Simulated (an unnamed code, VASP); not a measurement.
# K2Se in two plane-wave programs

Wanted: the spread between two codes on one cell, functional and k mesh. The cell comes out of the VASP series on this material, whose earlier steps may have relaxed, scaled or displaced it; both programs get it as it stands.

Calculated with the unnamed code; plane waves, with VASP 6.6.1 beside it; relaxation of cell and atoms at PBEsol and relaxation of cell and atoms at PBEsol with D3(BJ).

## (1) The starting structure

It takes space group Fm-3m (No. 225, cubic). The conventional cell has a = 7.619 Å, b = 7.619 Å, c = 7.619 Å, α = 90.00°, β = 90.00°, γ = 90.00°. Se has 8 K at 3.30 Å nearest. Nearest to K lie 4 Se at 3.30 Å. Farther neighbours and most contacts between anions are not listed.

Structure file:

```
Se K
1.0
     0.00000    3.80939    3.80939
     3.80939    0.00000    3.80939
     3.80939    3.80939    0.00000
Se K
1 2
Direct
  0.00000 0.00000 0.00000
  0.75000 0.75000 0.75000
  0.25000 0.25000 0.25000
```

## (2) VASP: relaxation of cell and atoms, PBEsol

The relaxed volume is the usual yardstick between codes: its relative difference is about their pressure difference at one cell divided by the bulk modulus.

Lines of VASP's logs that name or quote its potential files are left out.

INCAR

```
SYSTEM = K2Se
PREC = Accurate
ENCUT = 450
EDIFF = 1E-06
NELM = 100
ISMEAR = 0
SIGMA = 0.03
LREAL = .FALSE.
ALGO = Normal
GGA = PS
NBANDS = 18
LORBIT = 11
LWAVE = .FALSE.
LCHARG = .FALSE.
KPAR = 4
IBRION = 2
NSW = 50
ISIF = 3
EDIFFG = -0.006
```

POSCAR

```
K2Se
1.0
    0.0000000000      3.8093884514      3.8093884514
    3.8093884514      0.0000000000      3.8093884514
    3.8093884514      3.8093884514      0.0000000000
Se K
1 2
Direct
    0.0000000000      0.0000000000      0.0000000000
    0.7500000000      0.7500000000      0.7500000000
    0.2500000000      0.2500000000      0.2500000000
```

KPOINTS

```
Automatic mesh
0
Gamma
6 6 6
0 0 0
```

PAW data sets: Se and K_sv (PBE family, release 64).

The run is started by

```console
mpirun -np 4 vasp_std
```

Numbers of over 12 decimals in the logs are rounded to 6 here.

Output:

```text
[banner, memory and clock lines left out]
running    4 mpi-ranks, on    1 nodes
 distrk:  each k-point on    1 cores,    4 groups
 distr:  one band on    1 cores,    1 groups

 POSCAR found type information on POSCAR SeK
 POSCAR found :  2 types and       3 ions
|                                                                             |
|               ----> ADVICE to this user running VASP <----                  |
|                                                                             |
|     You enforced a specific xc type in the INCAR file but a different       |
|     [... a line on the potential file left out ...]
|     I HOPE YOU KNOW WHAT YOU ARE DOING!                                     |
|                                                                             |

 LDA part: xc-table for (Slater+PW92), standard interpolation
 POSCAR, INCAR and KPOINTS ok, starting setup
 FFT: planning ... GRIDC
 FFT: planning ... GRID_SOFT
 FFT: planning ... GRID
 WAVECAR not read
 entering main loop
       N       E                     dE             d eps       ncg     rms          rms(c)
DAV:   1     0.136491165485E+03    0.13649E+03   -0.10246E+04   576   0.103E+03
DAV:   2     0.549120010901E+00   -0.13594E+03   -0.13325E+03   640   0.289E+02
DAV:   3    -0.101595511849E+02   -0.10709E+02   -0.10677E+02  1040   0.623E+01
DAV:   4    -0.103988334105E+02   -0.23928E+00   -0.23917E+00   816   0.872E+00
DAV:   5    -0.104080525939E+02   -0.92192E-02   -0.92185E-02   892   0.108E+00    0.494E+00
DAV:   6    -0.946303104530E+01    0.94502E+00   -0.22592E+00   742   0.608E+00    0.416E+00
DAV:   7    -0.936697265758E+01    0.96058E-01   -0.94138E-01   730   0.318E+00    0.271E+00
DAV:   8    -0.938909703780E+01   -0.22124E-01   -0.23340E-01   636   0.203E+00    0.842E-01
DAV:   9    -0.937585968935E+01    0.13237E-01   -0.64839E-02   662   0.810E-01    0.302E-01
DAV:  10    -0.937872092530E+01   -0.28612E-02   -0.61609E-03   630   0.321E-01    0.784E-02
DAV:  11    -0.937890188429E+01   -0.18096E-03   -0.15412E-03   770   0.127E-01    0.693E-02
DAV:  12    -0.937903273004E+01   -0.13085E-03   -0.40075E-04   616   0.711E-02    0.266E-02
DAV:  13    -0.937902658531E+01    0.61447E-05   -0.86340E-05   718   0.271E-02    0.108E-02
DAV:  14    -0.937902672946E+01   -0.14415E-06   -0.12608E-06   568   0.729E-03
   1 F= -.93790267E+01 E0= -.93790267E+01  d E =-.937903E+01
 curvature:   0.00 expect dE= 0.000E+00 dE for cont linesearch  0.000E+00
 trial: gam= 0.00000 g(F)=  0.270E-50 g(S)=  0.255E-06 ort = 0.000E+00 (trialstep = 0.100E+01)
 search vector abs. value=  0.255E-06
 reached required accuracy - stopping structural energy minimisation
```

From OUTCAR (step 2):

```text
ion  position               nearest neighbor table
   1  0.000  0.000  0.000-   2 3.30   2 3.30   2 3.30   3 3.30   3 3.30   3 3.30   3 3.30   2 3.30

  LATTYP: Found a face centered cubic cell.
 ALAT       =     7.6187769028

 Subroutine GETGRP returns: Found 48 space group operations
 (whereof 48 operations were pure point group operations)

The static configuration has the point symmetry O_h .

 Found     16 irreducible k-points:

   k-points           NKPTS =     16   k-points in BZ     NKDIM =     16   number of bands    NBANDS=     18

   dimension x,y,z NGX =    40 NGY =   40 NGZ =   40
   dimension x,y,z NGXF=    80 NGYF=   80 NGZF=   80

   ENCUT  =  450.0 eV  33.07 Ry    5.75 a.u.   9.32  9.32  9.32*2*pi/ulx,y,z

   NELECT =      24.0000    total number of electrons

 k-points in reciprocal lattice and weights: Automatic mesh
   0.00000000  0.00000000  0.00000000       0.005
   0.16666667  0.00000000  0.00000000       0.037
   0.33333333  0.00000000  0.00000000       0.037
   0.50000000  0.00000000  0.00000000       0.019
   0.16666667  0.16666667  0.00000000       0.028
   0.33333333  0.16666667  0.00000000       0.111
   0.50000000  0.16666667  0.00000000       0.111
  -0.33333333  0.16666667  0.00000000       0.111
  -0.16666667  0.16666667  0.00000000       0.056
[...]
-0.33333333  0.33333333  0.16666667       0.111
  -0.33333333  0.50000000  0.16666667       0.056

 average (electrostatic) potential at core
       1 -56.0643       2 -36.9418       3 -36.9418

 E-fermi :  -0.4720

 k-point     1 :       0.0000    0.0000    0.0000
  band No.  band energies     occupation
    ...
      8     -13.2407      2.00000
      9     -10.7234      2.00000
     10      -0.8312      2.00000
     11      -0.8312      2.00000
     12      -0.8312      2.00000
     13       1.4262      0.00000
     14       4.6067      0.00000
     15       4.6067      0.00000
     16       6.7129      0.00000
     17       6.7129      0.00000
    ...

 k-point     2 :       0.1667    0.0000    0.0000
  band No.  band energies     occupation
    ...
      8     -13.2553      2.00000
      9     -10.6732      2.00000
     10      -1.0495      2.00000
     11      -0.8030      2.00000
     12      -0.8030      2.00000
     13       2.0033      0.00000
     14       4.6267      0.00000
     15       4.6267      0.00000
     16       6.0668      0.00000
     17       6.6474      0.00000
    ...

 k-point     3 :       0.3333    0.0000    0.0000
  band No.  band energies     occupation
    ...
      8     -13.2940      2.00000
      9     -10.5790      2.00000
     10      -1.2959      2.00000
     11      -0.7466      2.00000
     12      -0.7466      2.00000
     13       3.0387      0.00000
     14       4.7405      0.00000
     15       4.7405      0.00000
     16       4.9434      0.00000
     17       6.4390      0.00000
    ...

  Total        0.0022969      0.0022969      0.0022969      0.0000000      0.0000000     -0.0000000
  in kB        0.0332854      0.0332854      0.0332854      0.0000000      0.0000000     -0.0000000
  external PRESSURE =       0.0332854 kB  Pullay stress =       0.0000000 kB

  energy-cutoff  :      450.00
  volume of cell :      110.56
      direct lattice vectors                 reciprocal lattice vectors
     0.000000000  3.809388451  3.809388451    -0.131254664  0.131254664  0.131254664
     3.809388451  0.000000000  3.809388451     0.131254664 -0.131254664  0.131254664
     3.809388451  3.809388451  0.000000000     0.131254664  0.131254664 -0.131254664

 POSITION                                       TOTAL-FORCE (eV/Angst)
 -----------------------------------------------------------------------------------
      0.00000      0.00000      0.00000        -0.000000     -0.000000     -0.000000
      5.71408      5.71408      5.71408         0.000000      0.000000      0.000000
      1.90469      1.90469      1.90469         0.000000     -0.000000     -0.000000
 -----------------------------------------------------------------------------------
    total drift:                               -0.000000     -0.000000      0.000000

  FREE ENERGIE OF THE ION-ELECTRON SYSTEM (eV)
  ---------------------------------------------------
  free  energy   TOTEN  =        -9.3790267295 eV

  energy  without entropy=       -9.3790267295  energy(sigma->0) =       -9.37902673

 reached required accuracy - stopping structural energy minimisation

 total charge
# of ion       s       p       d       tot
------------------------------------------
    1        1.433   2.407   0.001   3.840
    2        1.966   5.562   0.034   7.561
    3        1.966   5.562   0.034   7.561
--------------------------------------------------
tot          5.364  13.531   0.068  18.963

[... 3 further parts left out ...]
```

The gap is read on the k-mesh alone, so it is an upper bound where the band edges lie off the mesh. The run keeps the 48 symmetry operations of its start, so it cannot find a distortion of lower symmetry.

## (3) the unnamed code: relaxation of cell and atoms, PBEsol

The unnamed code runs on its default PAW (the set named soft_2) files.

The same cell, functional, mesh and smearing now go to the unnamed code, which takes its cutoff from its data sets.

input.yaml

```yaml
crystal:
  lattice:
    - [0.0, 3.8093884514, 3.8093884514]
    - [3.8093884514, 0.0, 3.8093884514]
    - [3.8093884514, 3.8093884514, 0.0]
  atoms:
    - { symbol: Se, position: [0.0, 0.0, 0.0] }
    - { symbol: K, position: [0.75, 0.75, 0.75] }
    - { symbol: K, position: [0.25, 0.25, 0.25] }
hamiltonian:
  xc: pbesol
  pseudopotentials: { kind: paw }
kpoints:
  mp_grid: { grid: [6, 6, 6] }
scf:
  occupations: { method: gaussian, width: 0.03 }
relax:
  f_tol: 0.01
  max_steps: 60
  cell: { stress_tol: 0.05 }
output:
  forces: true
  stress: true
```

The run is started by

```console
dft run input.yaml --threads 4 --pin off --max-ram 9216MiB --backend cpu --events-out ev --progress --plain --runs-dir out
```

Output:

```text
Engine: dft, aarch64-unknown-linux-gnu
Pseudopotentials: kind: paw
Pseudopotential: Se, paw, valence charge 16, recommended cutoff 420 eV (normal), Se.paw
Pseudopotential: K, paw, valence charge 9, recommended cutoff 420 eV (normal), K.paw
Functional definition: PBEsol
  exchange = pbesol_x
  correlation = pbesol_c
Crystal: 3 atoms, lattice volume = 110.559 Å³
Basis set: ecut = 420 eV, 2109 PW (Γ), exchange–correlation on 80×80×80 points (8 copies of the dense FFT grid, shifted against one another)
Bands: 21, of which v1, the nominal top of the filled ones, is band 17 counted from 1 (16 counted from 0)
Symmetry: 48 space group operations
Space group: Fm-3m (ITA 225), of the structure as read, at distance tolerance 4.8e-5 Å
k-points: 16 of 216
Non-local potential: Se, projectors of the file, l = 0: 2, l = 1: 2, l = 2: 3, l = 3: 1
Non-local potential: K, projectors of the file, l = 0: 3, l = 1: 2, l = 2: 2
PAW form: soft (Blöchl's): semilocal exchange-correlation on the pseudo side does not see the compensation charge
PAW frozen core: Se, regenerated for the run's functional, and the local potential with it (the file was generated under x = pbe(κ = 0.804, μ = 0.219515), c = pbe(β = 0.066725))
PAW frozen core: K, regenerated for the run's functional, and the local potential with it (the file was generated under x = pbe(κ = 0.804, μ = 0.219515), c = pbe(β = 0.066725))
PAW one-centre angular grid: Se, 590 points (default); XC on 64 Gauss nodes
PAW one-centre angular grid: K, 110 points (default); XC on 64 Gauss nodes
Initial density: superposition of atomic densities (neutral atoms: chi_scale 0, normalization atom), corrected by the library's trained network
Initial wavefunctions: pseudopotential atomic-orbital guess
Functional: x = pbesol(κ = 0.804, μ = 0.123457), c = pbesol(β = 0.046)
SCF iter   1: F=—  HF=-8459.533947 eV  |F-HF|=—  |Δ(HF+E_count)|=         —  Δρ=2.02e-3  dr2=4.13e-3  ethr=1.77e-3  ⟨swp⟩=6.6  Hψ=1676  notcnv=0
preconditioner: auto → none  [insulator: Δε(μ)=2.102 eV  Ē_g=13.795 eV  σ=0.030 eV  W_gap=1.00  n_scr=14 (ndim 8)  ℏωp=15.8 eV  f_vac=0.189  D(μ)=0.00/eV (n_scr^D=0)  ε∞_Penn≈2.3]
SCF iter   2: F=—  HF=-8459.531324 eV  |F-HF|=—  |Δ(HF+E_count)|=   2.62e-3  Δρ=7.43e-4  dr2=2.40e-4  ethr=1.21e-5  ⟨swp⟩=2.1  Hψ=720  notcnv=0
SCF iter   3: F=—  HF=-8459.531381 eV  |F-HF|=—  |Δ(HF+E_count)|=   5.67e-5  Δρ=2.72e-4  dr2=4.33e-5  ethr=7.07e-7  ⟨swp⟩=2.8  Hψ=599  notcnv=0
SCF iter   4: F=—  HF=-8459.531404 eV  |F-HF|=—  |Δ(HF+E_count)|=   2.35e-5  Δρ=7.54e-5  dr2=8.41e-6  ethr=1.27e-7  ⟨swp⟩=3.0  Hψ=553  notcnv=0
SCF iter   5: F=—  HF=-8459.531402 eV  |F-HF|=—  |Δ(HF+E_count)|=   1.80e-6  Δρ=1.04e-5  dr2=1.24e-7  ethr=2.47e-8  ⟨swp⟩=3.0  Hψ=608  notcnv=0
SCF iter   6: F=-8459.531403 eV  HF=-8459.531403 eV  |F-HF|=4.01e-8  |Δ(HF+E_count)|=   3.22e-7  Δρ=3.78e-6  dr2=1.22e-8  ethr=2.94e-10  ⟨swp⟩=3.9  Hψ=980  notcnv=0
SCF 1 converged in 6 iterations: F = -8459.531403 eV  dr2 = 1.22e-8
  greatest PAW one-centre occupation: 1.000 electrons in one spin orbital (limit 2), on the Se atom at site 0 (counted from 0), in its partial waves of l = 2
relax step   1: F+E_penalty+E_count = -8459.53140258 eV  Δ(F+E_penalty+E_count) = +0.000e0 eV  max|allowed force component| = 1.234e-17 eV/Å  Δτ_max = 0.0000 Å  P = -0.052 GPa  Ω = 110.559 Å³  (6 SCF iters, dr2 threshold 1.00e-7 eV, accepted)
[...]
relax step   2: F+E_penalty+E_count = -8459.53144794 eV  Δ(F+E_penalty+E_count) = -4.536e-5 eV  max|allowed force component| = 5.551e-17 eV/Å  Δτ_max = 0.0000 Å  P = -0.025 GPa  Ω = 110.387 Å³  energy of the carried Pulay correction = +3.667e-6 eV  (4 SCF iters, dr2 threshold 6.83e-9 eV, accepted)
[...]
relax step   3: F+E_penalty+E_count = -8459.53144676 eV  Δ(F+E_penalty+E_count) = +1.186e-6 eV  max|allowed force component| = 5.551e-17 eV/Å  Δτ_max = 0.0000 Å  P = -0.025 GPa  Ω = 110.387 Å³  stress off target by 2.53e-2 GPa  SCF on the basis re-selected at this cell (its energy is not comparable with the rows above)  (4 SCF iters)
basis re-selected at this cell: Δ(F+E_penalty+E_count) = +1.186e-6 eV, ΔP = -0.000 GPa vs the last step (what re-selecting the basis moved, of the pressure what is left beyond the Pulay correction that the steps carried, after the strain that the cell walked since its last selection, with what the two solves' SCF thresholds leave and, on support functions, any second-order correction that the steps lacked; it is no measure of the basis error at this ecutwfc). The dense FFT grid was sized anew with the basis: this SCF ran on 36×36×36 points, the steps before it on 40×40×40, so part of this shift can come from that change (see relax.cell in the input reference). [rest of the remark cut]
SCF converged after 4 iterations
Free energy (F): -8459.531447 eV
Harris-Foulkes:  -8459.531447 eV  (|F-HF|=9.09e-12)
Internal energy: -8459.531447 eV  (E = F + TS)
E sigma→0 (E₀):  -8459.531447 eV
Fermi energy:    3.920546 eV
--- Per-component energies (eV) ---
  E_band       = -641.246738
  E_kinetic    = 627.429910
  E_local      = -4252.952251  (includes V_loc(G=0)·N_el)
  E_nonlocal   = -565.787976
  E_hartree    = 1908.648530
  E_xc         = -371.059027
  E_vxc        = -426.485817  (∫ρ·V_xc dr)
  E_paw        = -3391.349228  (= ΣΔE_a)
  E_vpaw       = 159.252806  (= ΣTr[D̂ρ^β])
  E_aug_tail   = -0.000571  (compensation charges beyond the density's cutoff)
  E_ewald      = -2415.685055
  E_core_change = 1.224221  (= ΣΔE_core)
  E_smearing   = -0.000000  (= −TS)
  E_closure    = 0.000000  (closes the sum)
  Σ components = -8459.531447   (vs F -8459.531447, Δ=0.00e0)
--- Forces (eV/Å), atoms counted from 1 ---
  atom   1  Se    -0.00000000     0.00000000     0.00000000
  atom   2  K      0.00000000    -0.00000000    -0.00000000
  atom   3  K     -0.00000000     0.00000000     0.00000000
  max |Σ_I F_I| component: 1.39e-17 eV/Å
--- Stress (GPa, compression-positive) ---
       -0.025342      -0.000000      -0.000000
       -0.000000      -0.025342      -0.000000
       -0.000000      -0.000000      -0.025342
  P = ⅓ Tr σ = -0.0253 GPa (-0.253 kbar)
--- Relaxed structure (2 steps of the walk, 2 accepted, 1 SCFs on fresh bases) ---
  F+E_penalty+E_count = -8459.53144676 eV   max|allowed force component| = 5.551e-17 eV/Å   (the final SCF, on the basis selected at the relaxed cell)
  cell:  # Å, volume = 110.3872 Å³
    - [0, 3.807409, 3.807409]
    - [3.807409, 0, 3.807409]
    - [3.807409, 3.807409, 0]
  atoms:
    - { symbol: Se, position: [0, 0, 0] }
    - { symbol: K, position: [0.750000, 0.750000, 0.750000] }
    - { symbol: K, position: [0.250000, 0.250000, 0.250000] }
```

Wall time 2.1 s (4 threads of Arm Neoverse V2, shared host); peak memory 0.4 GiB.

(Part 1 of 2 ends here.)

[Lines on the potential files, build, host, timing and source positions are cut from VASP's logs without a mark.]

[Logs are printed without paths, hosts, clocks, repeated set-up lines and the standing remarks that a program may print on its own settings, such as how far it seeks lower states.]

[Hosts, paths, dates, database ids (printed as entryN), source tags and the programs' standing remarks are cut or masked in the printed files.]
